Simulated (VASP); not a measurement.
# ZnGa3 (Pm-3m) in VASP: single point with r2SCAN

Aim: the single point of ZnGa3 with r2SCAN.

Program: VASP 6.6.1. These are calculated values, not measurements. Logs are shortened: lines on timing, memory, paths and dates and some standing lists are left out, and cuts for length are marked.

**1. The cell of the first run**

Symmetry: Pm-3m, No. 221, cubic system. Conventional cell: a = 4.071 Å, b = 4.071 Å, c = 4.071 Å, α = 90.00°, β = 90.00°, γ = 90.00°. Within 3.8 Å of Zn (site symmetry m-3m) lie 12 Ga at 2.88 Å. Ga (site symmetry 4/mmm) has 4 Zn at 2.88 Å and 8 Ga at 2.88 Å within 3.8 Å.

**2. Single point, r2SCAN**

POSCAR

```
ZnGa3
1.0
    4.0708620000      0.0000000000      0.0000000000
    0.0000000000      4.0708620000      0.0000000000
    0.0000000000      0.0000000000      4.0708620000
Zn Ga
1 3
Direct
    0.0000000000      0.0000000000      0.0000000000
    0.0000000000      0.5000000000      0.5000000000
    0.5000000000      0.0000000000      0.5000000000
    0.5000000000      0.5000000000      0.0000000000
```

INCAR.step1

```
SYSTEM = ZnGa3
PREC = Accurate
ENCUT = 520
ISMEAR = 1
SIGMA = 0.15
LREAL = .FALSE.
LASPH = .TRUE.
NELM = 60
NBANDS = 34
GGA = PE
ALGO = Normal
EDIFF = 1E-4
LWAVE = .TRUE.
LCHARG = .FALSE.
```

INCAR.step2

```
SYSTEM = ZnGa3
PREC = Accurate
ENCUT = 520
EDIFF = 1E-6
ISMEAR = 1
SIGMA = 0.15
LREAL = .FALSE.
LASPH = .TRUE.
NELM = 60
ALGO = Normal
ISIF = 2
LWAVE = .FALSE.
LCHARG = .FALSE.
METAGGA = R2SCAN
LMIXTAU = .TRUE.
NBANDS = 34
ISTART = 1
```

KPOINTS

```
Automatic mesh
0
G
  6 6 6
  0 0 0
```

Potentials or basis: VASP PAW PBE potentials, release 64 (Zn, Ga_d).

Run with:

```sh
$ cat potpaw_PBE.64/Zn/POTCAR potpaw_PBE.64/Ga_d/POTCAR > POTCAR
$ cp INCAR.step1 INCAR
$ mpirun -np 1 vasp_std > vasp.out
$ cp INCAR.step2 INCAR
$ mpirun -np 1 vasp_std > vasp.out
```

OUTCAR:

```text
SYSTEM = ZnGa3
   PREC = Accurate
   ENCUT = 520
   EDIFF = 1E-6
   ISMEAR = 1
   LREAL = .FALSE.
   LASPH = .TRUE.
   NELM = 60
   ISIF = 2
   METAGGA = R2SCAN
   ISTART = 1

 ion  position               nearest neighbor table
   1  0.000  0.000  0.000-   2 2.88   3 2.88   4 2.88   2 2.88   3 2.88   2 2.88   4 2.88   2 2.88
                             3 2.88   4 2.88   3 2.88   4 2.88
   2  0.000  0.500  0.500-   1 2.88   3 2.88   4 2.88   1 2.88   4 2.88   1 2.88   3 2.88   1 2.88
                             3 2.88   4 2.88   4 2.88   3 2.88
   3  0.500  0.000  0.500-   1 2.88   2 2.88   4 2.88   1 2.88   4 2.88   2 2.88   4 2.88   4 2.88
                             1 2.88   2 2.88   1 2.88   2 2.88
   4  0.500  0.500  0.000-   1 2.88   2 2.88   3 2.88   2 2.88   3 2.88   1 2.88   3 2.88   3 2.88
                             1 2.88   2 2.88   2 2.88   1 2.88

  LATTYP: Found a simple cubic cell.
 ALAT       =     4.0708620000

  Lattice vectors:

 A1 = (   4.0708620000,   0.0000000000,   0.0000000000)
 A2 = (   0.0000000000,   4.0708620000,   0.0000000000)
 A3 = (   0.0000000000,   0.0000000000,   4.0708620000)

Analysis of symmetry for initial positions (statically):
=====================================================================
 Subroutine PRICEL returns:
 Original cell was already a primitive cell.

 Routine SETGRP: Setting up the symmetry group for a
 simple cubic supercell.

 Subroutine GETGRP returns: Found 48 space group operations
 (whereof 48 operations were pure point group operations)
 out of a pool of 48 trial point group operations.

The static configuration has the point symmetry O_h .

Analysis of symmetry for dynamics (positions and initial velocities):
=====================================================================
 Subroutine PRICEL returns:
 Original cell was already a primitive cell.

 Routine SETGRP: Setting up the symmetry group for a
 simple cubic supercell.

 Subroutine GETGRP returns: Found 48 space group operations
 (whereof 48 operations were pure point group operations)
 out of a pool of 48 trial point group operations.

The dynamic configuration has the point symmetry O_h .

 Subroutine INISYM returns: Found 48 space group operations
 (whereof 48 operations are pure point group operations),
 and found     1 'primitive' translations

----------------------------------------------------------------------------------------

                                     Primitive cell

  volume of cell :      67.4620

  direct lattice vectors                    reciprocal lattice vectors
     4.070862000  0.000000000  0.000000000     0.245648219  0.000000000  0.000000000
     0.000000000  4.070862000  0.000000000     0.000000000  0.245648219  0.000000000
     0.000000000  0.000000000  4.070862000     0.000000000  0.000000000  0.245648219

  length of vectors
     4.070862000  4.070862000  4.070862000     0.245648219  0.245648219  0.245648219

  position of ions in fractional coordinates (direct lattice)
     0.000000000  0.000000000  0.000000000
     0.000000000  0.500000000  0.500000000
     0.500000000  0.000000000  0.500000000
     0.500000000  0.500000000  0.000000000

  ion indices of the primitive-cell ions
   primitive index   ion index
                 1           1
                 2           2
                 3           3
                 4           4

----------------------------------------------------------------------------------------

 KPOINTS: Automatic mesh

Automatic generation of k-mesh.
 Grid dimensions read from file:
 generate k-points for:    6    6    6

 Generating k-lattice:

  Cartesian coordinates                     Fractional coordinates (reciprocal lattice)
     0.040941370  0.000000000  0.000000000     0.166666667  0.000000000  0.000000000
     0.000000000  0.040941370  0.000000000     0.000000000  0.166666667  0.000000000
     0.000000000  0.000000000  0.040941370     0.000000000  0.000000000  0.166666667

  Length of vectors
     0.040941370  0.040941370  0.040941370

  Shift w.r.t. Gamma in fractional coordinates (k-lattice)
     0.000000000  0.000000000  0.000000000

 Subroutine IBZKPT returns following result:
 ===========================================

 Found     20 irreducible k-points:

 Following reciprocal coordinates:
            Coordinates               Weight
  0.000000  0.000000  0.000000      1.000000
  0.166667  0.000000  0.000000      6.000000
  0.333333  0.000000  0.000000      6.000000
  0.500000  0.000000  0.000000      3.000000
  0.166667  0.166667  0.000000     12.000000
  0.333333  0.166667  0.000000     24.000000
[... 12 lines left out ...]
  0.500000  0.500000  0.333333      6.000000
  0.500000  0.500000  0.500000      1.000000
   k-points           NKPTS =     20   k-points in BZ     NKDIM =     20   number of bands    NBANDS=     34
   number of dos      NEDOS =    301   number of ions     NIONS =      4
   total plane-waves  NPLWV =  27000
   dimension x,y,z NGX =    30 NGY =   30 NGZ =   30
   dimension x,y,z NGXF=    60 NGYF=   60 NGZF=   60
   ions per type =               1   3
   NGX,Y,Z   is equivalent  to a cutoff of  12.25, 12.25, 12.25 a.u.
   NGXF,Y,Z  is equivalent  to a cutoff of  24.50, 24.50, 24.50 a.u.
 SYSTEM =  ZnGa3
   PREC   = accura    normal or accurate (medium, high low for compatibility)
   ISTART =      1    job   : 0-new  1-cont  2-samecut
   ICHARG =      0    charge: 1-file 2-atom 10-const
   ISPIN  =      1    spin polarized calculation?
   LNONCOLLINEAR =      F non collinear calculations
   LSORBIT =      F    spin-orbit coupling
   LASPH  =      T    aspherical Exc in radial PAW
   ENCUT  =  520.0 eV  38.22 Ry    6.18 a.u.   7.57  7.57  7.57*2*pi/ulx,y,z
   NELM   =     60;   NELMIN=  2; NELMDL=  0     # of ELM steps
   EDIFF  = 0.1E-05   stopping-criterion for ELM
   LREAL  =      F    real-space projection
   EDIFFG = 0.1E-04   stopping-criterion for IOM
   NSW    =      0    number of steps for IOM
   IBRION =     -1    ionic relax: 0-MD 1-quasi-New 2-CG
   NFREE  =      0    steps in history (QN), initial steepest desc. (CG)
   ISIF   =      2    stress and relaxation
   ISYM   =      2    0-nonsym 1-usesym 2-fastsym
   POTIM  = 0.5000    time-step for ionic-motion
   TEBEG  =    0.0;   TEEND  =   0.0 temperature during run
   PSTRESS=    0.0 pullay stress
   NELECT =      51.0000    total number of electrons
   NUPDOWN=      -1.0000    fix difference up-down
   EMIN   =  10.00;   EMAX   =-10.00  energy-range for DOS
   EFERMI =   0.00;   METHOD = LEGACY
   ISMEAR =     1;   SIGMA  =   0.15  broadening in eV -4-tet -1-fermi 0-gaus
   EFERMI_NEDOS =   21; number of points for ismear=-14 and -15
   IALGO  =     38    algorithm
   IMIX   =      4    mixing-type and parameters
     AMIX     =   0.40;   BMIX     =  1.00
     AMIX_MAG =   1.60;   BMIX_MAG =  1.00
  volume/ion in A,a.u.               =      16.87       113.81
  Fermi-wavevector in a.u.,A,eV,Ry     =   1.491346  2.818236 30.260906  2.224114
  Thomas-Fermi vector in A             =   2.604013
   LORBIT       =      0    0 simple, 1 ext, 2 COOP (PROOUT), +10 PAW based schemes
   METAGGA = R2SCAN    functional components
   LHFCALC =     F    Hartree Fock is set to
   AEXX    =    0.0000 exact exchange contribution
   IVDW    =     0    specifies the selected vdW correction
   LEPSILON=     F    determine dielectric tensor
   LRPA    =     F    only Hartree local field effects (RPA)
 non-spin polarized calculation
 Methfessel and Paxton  Order N= 1 SIGMA  =   0.15
  energy-cutoff  :      520.00
  volume of cell :       67.46
 maximum number of plane-waves:      1856
   NGX = 15   NGY = 15   NGZ = 15

 number of electron      51.0000084 magnetization

 Free energy of the ion-electron system (eV)
  ---------------------------------------------------
  ext. energy  EPLUGINS =         0.00000000
  ---------------------------------------------------
  free energy    TOTEN  =       -42.70920569 eV

  energy without entropy =      -42.71174045  energy(sigma->0) =      -42.71005061

 E-fermi :   5.5125     XC(G=0): -12.6336

 val. band max:        5.4308085565   @ k =   0.5000   0.5000   0.1667
 cond. band min:       5.5722177380   @ k =   0.5000   0.3333   0.3333
 fundamental gap:      0.1414091816
 Fermi energy:         5.5125241157

 k-point     1 :       0.0000    0.0000    0.0000
  band No.  band energies     occupation
      1     -10.2114      2.00000
      2     -10.1923      2.00000
      3     -10.1923      2.00000
      4     -10.1923      2.00000
      5     -10.0682      2.00000
      6     -10.0682      2.00000
[... 26 lines left out ...]
     33      12.1918      0.00000
     34      15.1529      0.00000

 k-point     2 :       0.1667    0.0000    0.0000
  band No.  band energies     occupation
      1     -10.1864      2.00000
      2     -10.1851      2.00000
      3     -10.1656      2.00000
      4     -10.1656      2.00000
      5     -10.0619      2.00000
      6     -10.0464      2.00000
[... 26 lines left out ...]
     33      12.0887      0.00000
     34      15.3656      0.00000

 k-point     3 :       0.3333    0.0000    0.0000
  band No.  band energies     occupation
      1     -10.1696      2.00000
      2     -10.1270      2.00000
      3     -10.0916      2.00000
      4     -10.0916      2.00000
      5     -10.0454      2.00000
      6      -9.9924      2.00000
[... 26 lines left out ...]
     33      12.9439      0.00000
     34      15.9990      0.00000
[... 556 lines left out ...]
 k-point    19 :       0.5000    0.5000    0.3333
  band No.  band energies     occupation
      1     -10.1210      2.00000
      2     -10.0983      2.00000
      3     -10.0973      2.00000
      4     -10.0973      2.00000
      5     -10.0311      2.00000
      6     -10.0311      2.00000
[... 26 lines left out ...]
     33      16.7821      0.00000
     34      17.0221      0.00000

 k-point    20 :       0.5000    0.5000    0.5000
  band No.  band energies     occupation
      1     -10.1415      2.00000
      2     -10.1136      2.00000
      3     -10.1136      2.00000
      4     -10.1136      2.00000
      5     -10.0353      2.00000
      6     -10.0353      2.00000
[... 26 lines left out ...]
     33      17.2010      0.00000
     34      18.9241      0.00000

------------------------ aborting loop because EDIFF is reached ----------------------------------------

  FORCE on cell =-STRESS in cart. coord.  units (eV):
  Direction    XX          YY          ZZ          XY          YZ          ZX
  --------------------------------------------------------------------------------------
  -------------------------------------------------------------------------------------
  Total        0.1990989      0.1990989      0.1990989      0.0000000     -0.0000000      0.0000000
  in kB        4.7284657      4.7284657      4.7284657      0.0000000     -0.0000000      0.0000000
  external PRESSURE =       4.7284657 kB  Pullay stress =       0.0000000 kB

 VOLUME and BASIS-vectors are now :
 -----------------------------------------------------------------------------
  energy-cutoff  :      520.00
  volume of cell :       67.46
      direct lattice vectors                 reciprocal lattice vectors
     4.070862000  0.000000000  0.000000000     0.245648219  0.000000000  0.000000000
     0.000000000  4.070862000  0.000000000     0.000000000  0.245648219  0.000000000
     0.000000000  0.000000000  4.070862000     0.000000000  0.000000000  0.245648219

 POSITION                                       TOTAL-FORCE (eV/Angst)
 -----------------------------------------------------------------------------------
      0.00000      0.00000      0.00000         0.000000      0.000000      0.000000
      0.00000      2.03543      2.03543         0.000000      0.000000      0.000000
      2.03543      0.00000      2.03543         0.000000      0.000000      0.000000
      2.03543      2.03543      0.00000         0.000000      0.000000      0.000000
 -----------------------------------------------------------------------------------
    total drift:                                0.000000      0.000000     -0.000000

  FREE ENERGIE OF THE ION-ELECTRON SYSTEM (eV)
  ---------------------------------------------------
  free  energy   TOTEN  =       -42.7092056934 eV

  energy  without entropy=      -42.7117404493  energy(sigma->0) =      -42.71005061
```

Run time: 2.7 min. Hardware: 1 thread of Intel Xeon 8481C, shared host; peak memory 0.19 GiB.

Results:

- Free energy: -42.7092 eV
- Pressure: 0.5 GPa
- Band gap on the k mesh: zero (an odd number of electrons rules out a gap without spin polarisation)

Levels at points of the mesh, in eV from the Fermi level:
| k point | band 23 | band 24 | band 25 | band 26 | band 27 | band 28 |
| --- | --- | --- | --- | --- | --- | --- |
| (0.00, 0.00, 0.00) | -2.74 | -2.74 | -1.68 | -1.68 | -0.15 | 5.73 |
| (0.50, 0.00, 0.00) | -0.82 | -0.15 | -0.15 | 0.38 | 0.38 | 0.81 |
| (0.50, 0.50, 0.00) | -6.56 | -5.90 | 2.21 | 2.60 | 2.60 | 2.62 |
| (0.50, 0.50, 0.50) | -4.70 | -4.70 | -4.19 | -4.19 | -4.19 | -2.80 |

Caveat: the PAW data sets were made with another functional, which shifts forces and pressure a little.

The gap in the log of VASP goes by the Fermi energy; the results here count the filled bands.